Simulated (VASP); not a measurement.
# ZnAg (Pm-3m) in VASP: a series of runs

ZnAg is run at these levels: r2SCAN; tasks: single point.

Everything below comes from runs of VASP 6.6.1. Logs are shortened: lines on timing, memory, paths and dates and some standing lists are left out, and cuts for length are marked.

### Step 1. The cell of the first run

It takes space group Pm-3m (No. 221, cubic). The conventional cell has a = 3.156 Å, b = 3.156 Å, c = 3.156 Å, α = 90.00°, β = 90.00°, γ = 90.00°. Within 3.6 Å of Zn (site symmetry m-3m) lie 8 Ag at 2.73 Å and 6 Zn at 3.16 Å. Ag (site symmetry m-3m) has 8 Zn at 2.73 Å and 6 Ag at 3.16 Å within 3.6 Å.

### Step 2. Single point, r2SCAN

Input file POSCAR:

```
ZnAg
1.0
    3.1560000000      0.0000000000      0.0000000000
    0.0000000000      3.1560000000      0.0000000000
    0.0000000000      0.0000000000      3.1560000000
Zn Ag
1 1
Direct
    0.5000000000      0.5000000000      0.5000000000
    0.0000000000      0.0000000000      0.0000000000
```

Input file INCAR.step1:

```
SYSTEM = ZnAg
  PREC = Accurate
  ENCUT = 520
  ISMEAR = 0
  SIGMA = 0.15
  LREAL = .FALSE.
  LASPH = .TRUE.
  NELM = 80
  NBANDS = 18
  GGA = PE
  ALGO = Normal
  EDIFF = 1E-4
  LWAVE = .TRUE.
  LCHARG = .FALSE.
```

Input file INCAR.step2:

```
SYSTEM = ZnAg
  PREC = Accurate
  ENCUT = 520
  EDIFF = 1E-6
  ISMEAR = 0
  SIGMA = 0.15
  LREAL = .FALSE.
  LASPH = .TRUE.
  NELM = 80
  ALGO = Normal
  ISIF = 2
  LWAVE = .FALSE.
  LCHARG = .FALSE.
  METAGGA = R2SCAN
  LMIXTAU = .TRUE.
  NBANDS = 18
  ISTART = 1
```

Input file KPOINTS:

```
regular mesh
0
G
  16 16 16
  0 0 0
```

Potentials or basis: VASP PAW PBE potentials, release 64 (Zn, Ag).

The run is started by

```sh
$ cat potpaw_PBE.64/Zn/POTCAR potpaw_PBE.64/Ag/POTCAR > POTCAR
$ cp INCAR.step1 INCAR
$ mpirun -np 1 vasp_std > vasp.out
$ cp INCAR.step2 INCAR
$ mpirun -np 1 vasp_std > vasp.out
```

OUTCAR:

```text
SYSTEM = ZnAg
   PREC = Accurate
   ENCUT = 520
   EDIFF = 1E-6
   ISMEAR = 0
   LREAL = .FALSE.
   LASPH = .TRUE.
   NELM = 80
   ISIF = 2
   METAGGA = R2SCAN
   ISTART = 1

 ion  position               nearest neighbor table
   1  0.500  0.500  0.500-   2 2.73   2 2.73   2 2.73   2 2.73   2 2.73   2 2.73   2 2.73   2 2.73

   2  0.000  0.000  0.000-   1 2.73   1 2.73   1 2.73   1 2.73   1 2.73   1 2.73   1 2.73   1 2.73

  LATTYP: Found a simple cubic cell.
 ALAT       =     3.1560000000

  Lattice vectors:

 A1 = (   3.1560000000,   0.0000000000,   0.0000000000)
 A2 = (   0.0000000000,   3.1560000000,   0.0000000000)
 A3 = (   0.0000000000,   0.0000000000,   3.1560000000)

Analysis of symmetry for initial positions (statically):
=====================================================================
 Subroutine PRICEL returns:
 Original cell was already a primitive cell.

 Routine SETGRP: Setting up the symmetry group for a
 simple cubic supercell.

 Subroutine GETGRP returns: Found 48 space group operations
[... 9 lines left out ...]

 Routine SETGRP: Setting up the symmetry group for a
 simple cubic supercell.

 Subroutine GETGRP returns: Found 48 space group operations
[... 11 lines left out ...]
                                     Primitive cell

  volume of cell :      31.4348

  direct lattice vectors                    reciprocal lattice vectors
     3.156000000  0.000000000  0.000000000     0.316856781  0.000000000  0.000000000
     0.000000000  3.156000000  0.000000000     0.000000000  0.316856781  0.000000000
     0.000000000  0.000000000  3.156000000     0.000000000  0.000000000  0.316856781

  length of vectors
     3.156000000  3.156000000  3.156000000     0.316856781  0.316856781  0.316856781

  position of ions in fractional coordinates (direct lattice)
[... 8 lines left out ...]
----------------------------------------------------------------------------------------

 KPOINTS: regular mesh

Automatic generation of k-mesh.
 Grid dimensions read from file:
 generate k-points for:   16   16   16

 Generating k-lattice:

  Cartesian coordinates                     Fractional coordinates (reciprocal lattice)
     0.019803549  0.000000000  0.000000000     0.062500000  0.000000000  0.000000000
     0.000000000  0.019803549  0.000000000     0.000000000  0.062500000  0.000000000
     0.000000000  0.000000000  0.019803549     0.000000000  0.000000000  0.062500000

  Length of vectors
     0.019803549  0.019803549  0.019803549

  Shift w.r.t. Gamma in fractional coordinates (k-lattice)
     0.000000000  0.000000000  0.000000000

 Subroutine IBZKPT returns following result:
 ===========================================

[... 42 lines left out ...]
   LNONCOLLINEAR =      F non collinear calculations
   LSORBIT =      F    spin-orbit coupling
   LASPH  =      T    aspherical Exc in radial PAW
   ENCUT  =  520.0 eV  38.22 Ry    6.18 a.u.   5.87  5.87  5.87*2*pi/ulx,y,z
   NELM   =     80;   NELMIN=  2; NELMDL=  0     # of ELM steps
   EDIFF  = 0.1E-05   stopping-criterion for ELM
   LREAL  =      F    real-space projection
   EDIFFG = 0.1E-04   stopping-criterion for IOM
   NSW    =      0    number of steps for IOM
   IBRION =     -1    ionic relax: 0-MD 1-quasi-New 2-CG
   NFREE  =      0    steps in history (QN), initial steepest desc. (CG)
   ISIF   =      2    stress and relaxation
   ISYM   =      2    0-nonsym 1-usesym 2-fastsym
   POTIM  = 0.5000    time-step for ionic-motion
   TEBEG  =    0.0;   TEEND  =   0.0 temperature during run
   PSTRESS=    0.0 pullay stress
   NELECT =      23.0000    total number of electrons
   NUPDOWN=      -1.0000    fix difference up-down
   EMIN   =  10.00;   EMAX   =-10.00  energy-range for DOS
   EFERMI =   0.00;   METHOD = LEGACY
   ISMEAR =     0;   SIGMA  =   0.15  broadening in eV -4-tet -1-fermi 0-gaus
   EFERMI_NEDOS =   21; number of points for ismear=-14 and -15
   IALGO  =     38    algorithm
   IMIX   =      4    mixing-type and parameters
     AMIX     =   0.40;   BMIX     =  1.00
     AMIX_MAG =   1.60;   BMIX_MAG =  1.00
  volume/ion in A,a.u.               =      15.72       106.07
  Fermi-wavevector in a.u.,A,eV,Ry     =   1.475187  2.787699 29.608687  2.176177
  Thomas-Fermi vector in A             =   2.589867
   LORBIT       =      0    0 simple, 1 ext, 2 COOP (PROOUT), +10 PAW based schemes
   METAGGA = R2SCAN    functional components
   LHFCALC =     F    Hartree Fock is set to
   AEXX    =    0.0000 exact exchange contribution
   IVDW    =     0    specifies the selected vdW correction
   LEPSILON=     F    determine dielectric tensor
   LRPA    =     F    only Hartree local field effects (RPA)
 non-spin polarized calculation
 Gauss-broadening in eV      SIGMA  =   0.15
  energy-cutoff  :      520.00
  volume of cell :       31.43
 maximum number of plane-waves:       876
 NGX is ok and might be reduce to    24
   NGX = 11   NGY = 11   NGZ = 11

 number of electron      23.0000018 magnetization

 Free energy of the ion-electron system (eV)
  ---------------------------------------------------
  ext. energy  EPLUGINS =         0.00000000
  ---------------------------------------------------
  free energy    TOTEN  =       -30.32076737 eV

  energy without entropy =      -30.31402631  energy(sigma->0) =      -30.31739684

 E-fermi :   6.2603     XC(G=0): -13.0703

 val. band max:        6.2404637261   @ k =   0.3750   0.3125   0.1250
 cond. band min:       6.2760506783   @ k =   0.5000   0.3750   0.3125
 fundamental gap:      0.0355869522
 Fermi energy:         6.2603031608

 k-point     1 :       0.0000    0.0000    0.0000
  band No.  band energies     occupation
      1      -3.5463      2.00000
      2      -2.0280      2.00000
      3      -2.0280      2.00000
      4      -1.4119      2.00000
      5      -1.4119      2.00000
      6      -1.4119      2.00000
[... 481 lines left out ...]
      5      -1.3506      2.00000
      6      -0.1642      2.00000
[... 10 lines left out ...]
     17      18.5971      0.00000
     18      21.2048      0.00000

 [... further k-points ...]
[... 5 lines left out ...]
  --------------------------------------------------------------------------------------
  -------------------------------------------------------------------------------------
  Total       -0.2575669     -0.2575669     -0.2575669      0.0000000      0.0000000      0.0000000
  in kB      -13.1277284    -13.1277284    -13.1277284      0.0000000      0.0000000      0.0000000
  external PRESSURE =     -13.1277284 kB  Pullay stress =       0.0000000 kB

 VOLUME and BASIS-vectors are now :
 -----------------------------------------------------------------------------
  energy-cutoff  :      520.00
  volume of cell :       31.43
      direct lattice vectors                 reciprocal lattice vectors
     3.156000000  0.000000000  0.000000000     0.316856781  0.000000000  0.000000000
     0.000000000  3.156000000  0.000000000     0.000000000  0.316856781  0.000000000
     0.000000000  0.000000000  3.156000000     0.000000000  0.000000000  0.316856781

 POSITION                                       TOTAL-FORCE (eV/Angst)
 -----------------------------------------------------------------------------------
      1.57800      1.57800      1.57800         0.000000      0.000000      0.000000
      0.00000      0.00000      0.00000         0.000000      0.000000      0.000000
 -----------------------------------------------------------------------------------
    total drift:                                0.000000      0.000000     -0.000000

  FREE ENERGIE OF THE ION-ELECTRON SYSTEM (eV)
  ---------------------------------------------------
  free  energy   TOTEN  =       -30.3207673727 eV

  energy  without entropy=      -30.3140263072  energy(sigma->0) =      -30.31739684
```

Run time: 70 s. Hardware: 1 thread of Intel Xeon 6975P-C (Granite Rapids), shared host; peak memory 0.21 GiB.

What came out:

- Free energy: -30.3208 eV
- Pressure: -1.3 GPa
- Band gap on the k mesh: zero (an odd number of electrons rules out a gap without spin polarisation)

Caveat: the PAW data sets were made with another functional, which shifts forces and pressure a little.

### Step 3. Single point, r2SCAN

POSCAR is that of step 2.

Input file INCAR.step1:

```
  ALGO = Normal
  EDIFF = 1E-4
  ENCUT = 520
  GGA = PE
  ISMEAR = 0
  LASPH = T
  LCHARG = F
  LREAL = F
  LWAVE = T
  NBANDS = 18
  NELM = 100
  PREC = Accurate
  SIGMA = 0.15
```

Input file INCAR.step2:

```
  ALGO = Normal
  EDIFF = 1E-6
  ENCUT = 520
  ISIF = 2
  ISMEAR = 0
  ISTART = 1
  LASPH = T
  LCHARG = F
  LMIXTAU = T
  LREAL = F
  LWAVE = F
  METAGGA = R2SCAN
  NBANDS = 18
  NELM = 100
  PREC = Accurate
  SIGMA = 0.15
```

Input file KPOINTS:

```
k-points
0
Gamma
  16 16 16
```

Potentials or basis: VASP PAW PBE potentials, release 64 (Zn, Ag).

The run is started by

```sh
$ cat potpaw_PBE.64/Zn/POTCAR potpaw_PBE.64/Ag/POTCAR > POTCAR
$ cp INCAR.step1 INCAR
$ mpirun -np 1 vasp_std > vasp.out
$ cp INCAR.step2 INCAR
$ mpirun -np 1 vasp_std > vasp.out
```

Wall time 72 s (1 thread of Intel Xeon 6975P-C (Granite Rapids), shared host); peak memory 0.22 GiB.

The run converged. Its results:

```yaml
Free_energy: -30.3208 eV
Pressure: -1.3 GPa
Band_gap_on_the_k_mesh: zero (an odd number of electrons rules out a gap without spin polarisation)
```

Levels at points of the mesh, in eV from the Fermi level:
```tsv
k point	band 9	band 10	band 11	band 12	band 13	band 14	band 15	band 16
(0.00, 0.00, 0.00)	-4.59	-4.59	-4.59	5.68	5.68	5.68	11.02	11.33
(0.50, 0.00, 0.00)	-5.40	-5.36	-4.72	-2.76	11.04	11.04	11.22	11.95
(0.50, 0.50, 0.00)	-4.79	-4.23	-1.68	-1.68	1.54	2.38	11.45	13.93
(0.50, 0.50, 0.50)	-4.20	-4.20	2.05	4.30	4.30	4.30	4.85	4.85
```

Caveat: the PAW data sets were made with another functional, which shifts forces and pressure a little.
